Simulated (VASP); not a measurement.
**KTmO3: equation of state with PBE**

Crystal: KTmO3.

```
Tm K O
1.0
     4.38281    0.00000    0.00000
     0.00000    4.38281    0.00000
     0.00000    0.00000    4.38281
Tm K O
1 1 3
Cartesian
  2.1914 2.1914 2.1914
  0.0000 0.0000 0.0000
  0.0000 2.1914 2.1914
  2.1914 0.0000 2.1914
  2.1914 2.1914 0.0000
```

The cell comes from a database or a generator and needn't be the stable form of this composition.

| Property | Result |
| --- | --- |
| Program | VASP 6.6.1 |
| Task | equation of state |
| Functional | PBE |
| Potentials or basis | VASP PAW PBE potentials, release 64 (Tm, K_sv, O) |
| Cutoff | 520 eV |
| k mesh | 6 × 6 × 6 |
| Occupations | fermi-dirac, width 0.05 eV |
| Spin | collinear spin, ferromagnetic start |
| Starting moments | [2.0, 0.0, 0.0, 0.0, 0.0] μB |

```
Equilibrium volume                      : 16.34 Å³/atom
Bulk modulus                            : 78 GPa
Pressure derivative of the bulk modulus : 4.7 (rough: it moves with the points fitted)
```

Energy against volume, from the lowest point:
```csv
volume (Å³/atom),energy (meV/atom)
16.151,0.00
16.838,2.99
17.525,17.85
17.869,28.91
18.212,42.06
```

All runs of the series together: 34 min on 1 thread of Intel(R) Xeon(R) 6975P-C (Granite Rapids), with other jobs on the host.

Caveat: the magnetic or orbital state may not be the lowest; without U or exact exchange the f levels are misplaced, which can shift volumes. The state reached can hang on the start; a lower one may exist.
